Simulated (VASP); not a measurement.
# TlSn (P4/mmm) in VASP: a series of runs

TlSn is run at these levels: PBEsol; tasks: single point.

Everything below comes from runs of VASP 6.6.1. Logs are shortened: lines on timing, memory, paths and dates and some standing lists are left out, and cuts for length are marked.

## 1. The cell of the first run

It takes space group P4/mmm (No. 123, tetragonal). Conventional cell: a = 3.561 Å, b = 3.561 Å, c = 4.441 Å, α = 90.00°, β = 90.00°, γ = 90.00°. Within 4.4 Å of Tl (site symmetry 4/mmm) lie 8 Sn at 3.36 Å and 4 Tl at 3.56 Å. Within 4.4 Å of Sn (site symmetry 4/mmm) lie 8 Tl at 3.36 Å and 4 Sn at 3.56 Å.

## 2. Single point, PBEsol (strain -0.015 along x and y, +0.015 along z)

Contents of INCAR:

```
PREC     = Accurate       # precision mode
ENCUT    = 520            # plane-wave cutoff, eV
EDIFF    = 1E-6           # SCF threshold, eV
ISMEAR   = 0              # smearing method
SIGMA    = 0.15           # smearing width, eV
LREAL    = False          # projectors in reciprocal space
LASPH    = True           # aspherical terms in the spheres
NELM     = 80             # most SCF steps
ALGO     = Fast           # electronic algorithm
ISIF     = 2              # what is computed and relaxed
LWAVE    = False          # write WAVECAR
LCHARG   = False          # write CHGCAR
GGA      = PS             # functional
NBANDS   = 20             # bands
```

Contents of KPOINTS:

```
regular mesh
0
Gamma
  14 14 12
```

Contents of POSCAR:

```
TlSn
1.0
    3.5605089174      0.0000000000      0.0000000000
    0.0000000000      3.5605089174      0.0000000000
    0.0000000000      0.0000000000      4.4406250000
Tl Sn
1 1
Direct
    0.0000000000      0.0000000000      0.0000000000
    0.5000000000      0.5000000000      0.5000000000
```

Potentials or basis: VASP PAW PBE potentials, release 64 (Tl_d, Sn_d).

Command:

```
> cat potpaw_PBE.64/Tl_d/POTCAR potpaw_PBE.64/Sn_d/POTCAR > POTCAR
> mpirun -np 1 vasp_std > vasp.out
```

OUTCAR:

```text
PREC = Accurate
   ENCUT = 520
   EDIFF = 1E-6
   ISMEAR = 0
   LREAL = False
   LASPH = True
   NELM = 80
   ISIF = 2
   GGA = PS

 ion  position               nearest neighbor table
   1  0.000  0.000  0.000-   2 3.36   2 3.36   2 3.36   2 3.36   2 3.36   2 3.36   2 3.36   2 3.36

   2  0.500  0.500  0.500-   1 3.36   1 3.36   1 3.36   1 3.36   1 3.36   1 3.36   1 3.36   1 3.36

  LATTYP: Found a simple tetragonal cell.
 ALAT       =     3.5605089174
 C/A-ratio  =     1.2471882821

  Lattice vectors:

 A1 = (   3.5605089174,   0.0000000000,   0.0000000000)
 A2 = (   0.0000000000,   3.5605089174,   0.0000000000)
 A3 = (   0.0000000000,   0.0000000000,   4.4406250000)

Analysis of symmetry for initial positions (statically):
=====================================================================
 Subroutine PRICEL returns:
 Original cell was already a primitive cell.

 Routine SETGRP: Setting up the symmetry group for a
 simple tetragonal supercell.

 Subroutine GETGRP returns: Found 16 space group operations
 (whereof 16 operations were pure point group operations)
 out of a pool of 16 trial point group operations.

The static configuration has the point symmetry D_4h.

Analysis of symmetry for dynamics (positions and initial velocities):
=====================================================================
 Subroutine PRICEL returns:
 Original cell was already a primitive cell.

 Routine SETGRP: Setting up the symmetry group for a
 simple tetragonal supercell.

 Subroutine GETGRP returns: Found 16 space group operations
 (whereof 16 operations were pure point group operations)
 out of a pool of 16 trial point group operations.

The dynamic configuration has the point symmetry D_4h.

 Subroutine INISYM returns: Found 16 space group operations
 (whereof 16 operations are pure point group operations),
 and found     1 'primitive' translations

----------------------------------------------------------------------------------------

                                     Primitive cell

  volume of cell :      56.2948

  direct lattice vectors                    reciprocal lattice vectors
     3.560508917  0.000000000  0.000000000     0.280858726  0.000000000  0.000000000
     0.000000000  3.560508917  0.000000000     0.000000000  0.280858726  0.000000000
     0.000000000  0.000000000  4.440625000     0.000000000  0.000000000  0.225193526

  length of vectors
     3.560508917  3.560508917  4.440625000     0.280858726  0.280858726  0.225193526

  position of ions in fractional coordinates (direct lattice)
     0.000000000  0.000000000  0.000000000
     0.500000000  0.500000000  0.500000000

  ion indices of the primitive-cell ions
   primitive index   ion index
                 1           1
                 2           2

----------------------------------------------------------------------------------------

 KPOINTS: regular mesh

Automatic generation of k-mesh.
 Grid dimensions read from file:
 generate k-points for:   14   14   12

 Generating k-lattice:

  Cartesian coordinates                     Fractional coordinates (reciprocal lattice)
     0.020061338  0.000000000  0.000000000     0.071428571  0.000000000  0.000000000
     0.000000000  0.020061338  0.000000000     0.000000000  0.071428571  0.000000000
     0.000000000  0.000000000  0.018766127     0.000000000  0.000000000  0.083333333

  Length of vectors
     0.020061338  0.020061338  0.018766127

  Shift w.r.t. Gamma in fractional coordinates (k-lattice)
     0.000000000  0.000000000  0.000000000

 Subroutine IBZKPT returns following result:
 ===========================================

 Found    252 irreducible k-points:

 Following reciprocal coordinates:
            Coordinates               Weight
  0.000000  0.000000  0.000000      1.000000
  0.071429  0.000000  0.000000      4.000000
  0.142857  0.000000  0.000000      4.000000
  0.214286  0.000000  0.000000      4.000000
  0.285714  0.000000  0.000000      4.000000
  0.357143  0.000000  0.000000      4.000000
[... 16 lines left out ...]
  0.285714  0.214286  0.000000      8.000000
  0.357143  0.214286  0.000000      8.000000
 [... further k-points ...]
   k-points           NKPTS =    252   k-points in BZ     NKDIM =    252   number of bands    NBANDS=     20
   number of dos      NEDOS =    301   number of ions     NIONS =      2
   total plane-waves  NPLWV =  28224
   dimension x,y,z NGX =    28 NGY =   28 NGZ =   36
   dimension x,y,z NGXF=    56 NGYF=   56 NGZF=   72
   ions per type =               1   1
   NGX,Y,Z   is equivalent  to a cutoff of  13.07, 13.07, 13.48 a.u.
   NGXF,Y,Z  is equivalent  to a cutoff of  26.15, 26.15, 26.96 a.u.
 SYSTEM =  unknown system
   PREC   = accura    normal or accurate (medium, high low for compatibility)
   ISTART =      0    job   : 0-new  1-cont  2-samecut
   ICHARG =      2    charge: 1-file 2-atom 10-const
   ISPIN  =      1    spin polarized calculation?
   LNONCOLLINEAR =      F non collinear calculations
   LSORBIT =      F    spin-orbit coupling
   LASPH  =      T    aspherical Exc in radial PAW
   ENCUT  =  520.0 eV  38.22 Ry    6.18 a.u.   6.62  6.62  8.26*2*pi/ulx,y,z
   NELM   =     80;   NELMIN=  2; NELMDL= -5     # of ELM steps
   EDIFF  = 0.1E-05   stopping-criterion for ELM
   LREAL  =      F    real-space projection
   EDIFFG = 0.1E-04   stopping-criterion for IOM
   NSW    =      0    number of steps for IOM
   IBRION =     -1    ionic relax: 0-MD 1-quasi-New 2-CG
   NFREE  =      0    steps in history (QN), initial steepest desc. (CG)
   ISIF   =      2    stress and relaxation
   ISYM   =      2    0-nonsym 1-usesym 2-fastsym
   POTIM  = 0.5000    time-step for ionic-motion
   TEBEG  =    0.0;   TEEND  =   0.0 temperature during run
   PSTRESS=    0.0 pullay stress
   NELECT =      27.0000    total number of electrons
   NUPDOWN=      -1.0000    fix difference up-down
   EMIN   =  10.00;   EMAX   =-10.00  energy-range for DOS
   EFERMI =   0.00;   METHOD = LEGACY
   ISMEAR =     0;   SIGMA  =   0.15  broadening in eV -4-tet -1-fermi 0-gaus
   EFERMI_NEDOS =   21; number of points for ismear=-14 and -15
   IALGO  =     68    algorithm
   IMIX   =      4    mixing-type and parameters
     AMIX     =   0.40;   BMIX     =  1.00
     AMIX_MAG =   1.60;   BMIX_MAG =  1.00
  volume/ion in A,a.u.               =      28.15       189.95
  Fermi-wavevector in a.u.,A,eV,Ry     =   1.281465  2.421617 22.342833  1.642152
  Thomas-Fermi vector in A             =   2.413833
   LORBIT       =      0    0 simple, 1 ext, 2 COOP (PROOUT), +10 PAW based schemes
   GGA     = PS    functional components
   LHFCALC =     F    Hartree Fock is set to
   AEXX    =    0.0000 exact exchange contribution
   IVDW    =     0    specifies the selected vdW correction
   LEPSILON=     F    determine dielectric tensor
   LRPA    =     F    only Hartree local field effects (RPA)
 non-spin polarized calculation
 RMM-DIIS sequential band-by-band and
 Gauss-broadening in eV      SIGMA  =   0.15
  energy-cutoff  :      520.00
  volume of cell :       56.29
 maximum number of plane-waves:      1549
 NGX is ok and might be reduce to    28
   NGX = 13   NGY = 13   NGZ = 17

 number of electron      27.0000004 magnetization

 Free energy of the ion-electron system (eV)
  ---------------------------------------------------
  ext. energy  EPLUGINS =         0.00000000
  ---------------------------------------------------
  free energy    TOTEN  =        -6.80525780 eV

  energy without entropy =       -6.79514174  energy(sigma->0) =       -6.80019977

 E-fermi :   7.0349     XC(G=0): -10.3951

 val. band max:        7.0256993710   @ k =   0.2143   0.1429   0.0833
 cond. band min:       7.0418350113   @ k =   0.2857   0.2143   0.0000
 fundamental gap:      0.0161356403
 Fermi energy:         7.0348939019

 k-point     1 :       0.0000    0.0000    0.0000
  band No.  band energies     occupation
      1     -14.4324      2.00000
      2     -14.3968      2.00000
      3     -14.3607      2.00000
      4     -14.3607      2.00000
      5     -14.3427      2.00000
      6      -4.5617      2.00000
[... 12 lines left out ...]
     19      16.2744      0.00000
     20      16.2744      0.00000

 k-point     2 :       0.0714    0.0000    0.0000
  band No.  band energies     occupation
      1     -14.4294      2.00000
      2     -14.3954      2.00000
      3     -14.3621      2.00000
      4     -14.3605      2.00000
      5     -14.3439      2.00000
      6      -4.5496      2.00000
[... 12 lines left out ...]
     19      15.6927      0.00000
     20      16.2711      0.00000

 k-point     3 :       0.1429    0.0000    0.0000
  band No.  band energies     occupation
      1     -14.4218      2.00000
      2     -14.3904      2.00000
      3     -14.3661      2.00000
      4     -14.3600      2.00000
      5     -14.3474      2.00000
      6      -4.5211      2.00000
[... 12 lines left out ...]
     19      15.1354      0.00000
     20      16.2028      0.00000

 k-point     4 :       0.2143    0.0000    0.0000
  band No.  band energies     occupation
      1     -14.4144      2.00000
      2     -14.3797      2.00000
      3     -14.3719      2.00000
      4     -14.3592      2.00000
      5     -14.3524      2.00000
      6      -4.4925      2.00000
[... 12 lines left out ...]
     19      15.9066      0.00000
     20      16.8545      0.00000

 k-point     5 :       0.2857    0.0000    0.0000
  band No.  band energies     occupation
      1     -14.4097      2.00000
      2     -14.3783      2.00000
      3     -14.3643      2.00000
      4     -14.3584      2.00000
      5     -14.3580      2.00000
      6      -4.4724      2.00000
[... 12 lines left out ...]
     19      15.2826      0.00000
     20      17.6489      0.00000
[... 353 lines left out ...]
      6      -4.3903      2.00000
[... 12 lines left out ...]
     19      16.2916      0.00000
     20      17.8374      0.00000

 k-point    22 :       0.2143    0.2143    0.0000
  band No.  band energies     occupation
      1     -14.3817      2.00000
      2     -14.3774      2.00000
      3     -14.3712      2.00000
      4     -14.3703      2.00000
      5     -14.3636      2.00000
      6      -4.3528      2.00000
[... 12 lines left out ...]
     19      15.9206      0.00000
     20      16.1172      0.00000

 k-point    23 :       0.2857    0.2143    0.0000
  band No.  band energies     occupation
      1     -14.3779      2.00000
      2     -14.3774      2.00000
      3     -14.3701      2.00000
      4     -14.3701      2.00000
      5     -14.3611      2.00000
      6      -4.3271      2.00000
[... 12 lines left out ...]
     19      15.6784      0.00000
     20      16.0549      0.00000

 k-point    24 :       0.3571    0.2143    0.0000
  band No.  band energies     occupation
      1     -14.3833      2.00000
      2     -14.3772      2.00000
      3     -14.3756      2.00000
      4     -14.3695      2.00000
      5     -14.3438      2.00000
      6      -4.3560      2.00000
[... 12 lines left out ...]
     19      15.8609      0.00000
     20      16.3485      0.00000

 [... further k-points ...]

------------------------ aborting loop because EDIFF is reached ----------------------------------------

  FORCE on cell =-STRESS in cart. coord.  units (eV):
  Direction    XX          YY          ZZ          XY          YZ          ZX
  --------------------------------------------------------------------------------------
  -------------------------------------------------------------------------------------
  Total       -0.4837488     -0.4837488     -0.2408579      0.0000000     -0.0000000      0.0000000
  in kB      -13.7677253    -13.7677253     -6.8549322      0.0000000     -0.0000000      0.0000000
  external PRESSURE =     -11.4634609 kB  Pullay stress =       0.0000000 kB

 VOLUME and BASIS-vectors are now :
 -----------------------------------------------------------------------------
  energy-cutoff  :      520.00
  volume of cell :       56.29
      direct lattice vectors                 reciprocal lattice vectors
     3.560508917  0.000000000  0.000000000     0.280858726  0.000000000  0.000000000
     0.000000000  3.560508917  0.000000000     0.000000000  0.280858726  0.000000000
     0.000000000  0.000000000  4.440625000     0.000000000  0.000000000  0.225193526

 POSITION                                       TOTAL-FORCE (eV/Angst)
 -----------------------------------------------------------------------------------
      0.00000      0.00000      0.00000         0.000000      0.000000      0.000000
      1.78025      1.78025      2.22031         0.000000      0.000000      0.000000
 -----------------------------------------------------------------------------------
    total drift:                                0.000000      0.000000      0.000000

  FREE ENERGIE OF THE ION-ELECTRON SYSTEM (eV)
  ---------------------------------------------------
  free  energy   TOTEN  =        -6.8052577982 eV

  energy  without entropy=       -6.7951417366  energy(sigma->0) =       -6.80019977
```

It took 1.7 min on 1 thread of Intel Xeon 6975P-C (Granite Rapids), shared host; peak memory 0.38 GiB.

What came out:

* Free energy: -6.8053 eV
* Pressure: -1.1 GPa

Stress tensor (GPa, compression positive):
```
-1.38  0.00  0.00
 0.00 -1.38  0.00
 0.00  0.00 -0.69
```

Caveat: the cell differs from its parent crystal (strain -0.015 along x and y, +0.015 along z); the PAW data sets were made with another functional, which shifts forces and pressure a little; spin-orbit coupling is left out, which moves the levels of the heavy elements.

## 3. Single point, PBEsol (strain -0.015 along x and y, +0.030 along z)

Contents of INCAR:

```
SYSTEM = TlSn
ALGO     = Fast           ! electronic algorithm
EDIFF    = 1E-6           ! SCF threshold, eV
ENCUT    = 520            ! plane-wave cutoff, eV
GGA      = PS             ! functional
ISIF     = 2              ! what is computed and relaxed
ISMEAR   = 0              ! smearing method
LASPH    = .TRUE.         ! aspherical terms in the spheres
LCHARG   = .FALSE.        ! write CHGCAR
LREAL    = .FALSE.        ! projectors in reciprocal space
LWAVE    = .FALSE.        ! write WAVECAR
NBANDS   = 20             ! bands
NELM     = 60             ! most SCF steps
PREC     = Accurate       ! precision mode
SIGMA    = 0.15           ! smearing width, eV
```

Contents of KPOINTS:

```
k-points
0
G
  14 14 12
  0 0 0
```

Changes to POSCAR since step 2:

```diff
@@ -4,3 +4,3 @@
     0.0000000000      3.5605089174      0.0000000000
-    0.0000000000      0.0000000000      4.4406250000
+    0.0000000000      0.0000000000      4.5062500000
 Tl Sn
```

Potentials or basis: VASP PAW PBE potentials, release 64 (Tl_d, Sn_d).

Command:

```
> cat potpaw_PBE.64/Tl_d/POTCAR potpaw_PBE.64/Sn_d/POTCAR > POTCAR
> mpirun -np 1 vasp_std > vasp.out
```

OUTCAR:

```text
SYSTEM = TlSn
   EDIFF = 1E-6
   ENCUT = 520
   GGA = PS
   ISIF = 2
   ISMEAR = 0
   LASPH = .TRUE.
   LREAL = .FALSE.
   NELM = 60
   PREC = Accurate

 ion  position               nearest neighbor table
   1  0.000  0.000  0.000-   2 3.38   2 3.38   2 3.38   2 3.38   2 3.38   2 3.38   2 3.38   2 3.38

   2  0.500  0.500  0.500-   1 3.38   1 3.38   1 3.38   1 3.38   1 3.38   1 3.38   1 3.38   1 3.38

  LATTYP: Found a simple tetragonal cell.
 ALAT       =     3.5605089174
 C/A-ratio  =     1.2656196360

  Lattice vectors:

 A1 = (   3.5605089174,   0.0000000000,   0.0000000000)
 A2 = (   0.0000000000,   3.5605089174,   0.0000000000)
 A3 = (   0.0000000000,   0.0000000000,   4.5062500000)

Analysis of symmetry for initial positions (statically):
=====================================================================
 Subroutine PRICEL returns:
 Original cell was already a primitive cell.

 Routine SETGRP: Setting up the symmetry group for a
 simple tetragonal supercell.

 Subroutine GETGRP returns: Found 16 space group operations
 (whereof 16 operations were pure point group operations)
 out of a pool of 16 trial point group operations.

The static configuration has the point symmetry D_4h.
[... 160 lines left out ...]

  energy without entropy =       -6.78991770  energy(sigma->0) =       -6.79529366

 E-fermi :   6.8593     XC(G=0): -10.3242

 val. band max:        6.8437308262   @ k =   0.3571   0.0000   0.0000
 cond. band min:       6.8596159600   @ k =   0.4286   0.4286   0.5000
 fundamental gap:      0.0158851338
 Fermi energy:         6.8592894080

 k-point     1 :       0.0000    0.0000    0.0000
  band No.  band energies     occupation
      1     -14.5926      2.00000
      2     -14.5578      2.00000
      3     -14.5217      2.00000
      4     -14.5217      2.00000
      5     -14.5028      2.00000
      6      -4.7069      2.00000
[... 541 lines left out ...]
     19      15.5953      0.00000
     20      16.0618      0.00000

 [... further k-points ...]

------------------------ aborting loop because EDIFF is reached ----------------------------------------

  FORCE on cell =-STRESS in cart. coord.  units (eV):
  Direction    XX          YY          ZZ          XY          YZ          ZX
  --------------------------------------------------------------------------------------
  -------------------------------------------------------------------------------------
  Total       -0.6887857     -0.6887857     -0.4387624      0.0000000      0.0000000     -0.0000000
  in kB      -19.3176929    -19.3176929    -12.3055364      0.0000000      0.0000000     -0.0000000
  external PRESSURE =     -16.9803074 kB  Pullay stress =       0.0000000 kB

 VOLUME and BASIS-vectors are now :
 -----------------------------------------------------------------------------
  energy-cutoff  :      520.00
  volume of cell :       57.13
      direct lattice vectors                 reciprocal lattice vectors
     3.560508917  0.000000000  0.000000000     0.280858726  0.000000000  0.000000000
     0.000000000  3.560508917  0.000000000     0.000000000  0.280858726  0.000000000
     0.000000000  0.000000000  4.506250000     0.000000000  0.000000000  0.221914008

 POSITION                                       TOTAL-FORCE (eV/Angst)
 -----------------------------------------------------------------------------------
      0.00000      0.00000      0.00000         0.000000      0.000000      0.000000
      1.78025      1.78025      2.25312         0.000000      0.000000      0.000000
 -----------------------------------------------------------------------------------
    total drift:                                0.000000      0.000000      0.000000

  FREE ENERGIE OF THE ION-ELECTRON SYSTEM (eV)
  ---------------------------------------------------
  free  energy   TOTEN  =        -6.8006696088 eV

  energy  without entropy=       -6.7899177030  energy(sigma->0) =       -6.79529366
```

Wall time 1.7 min (1 thread of Intel Xeon 6975P-C (Granite Rapids), shared host); peak memory 0.39 GiB.

What came out:

```
Free energy : -6.8007 eV
Pressure    : -1.7 GPa
```

Stress tensor (GPa, compression positive):
```
-1.93  0.00  0.00
 0.00 -1.93  0.00
 0.00  0.00 -1.23
```

Caveat: the cell differs from its parent crystal (strain -0.015 along x and y, +0.030 along z); the PAW data sets were made with another functional, which shifts forces and pressure a little; spin-orbit coupling is left out, which moves the levels of the heavy elements.
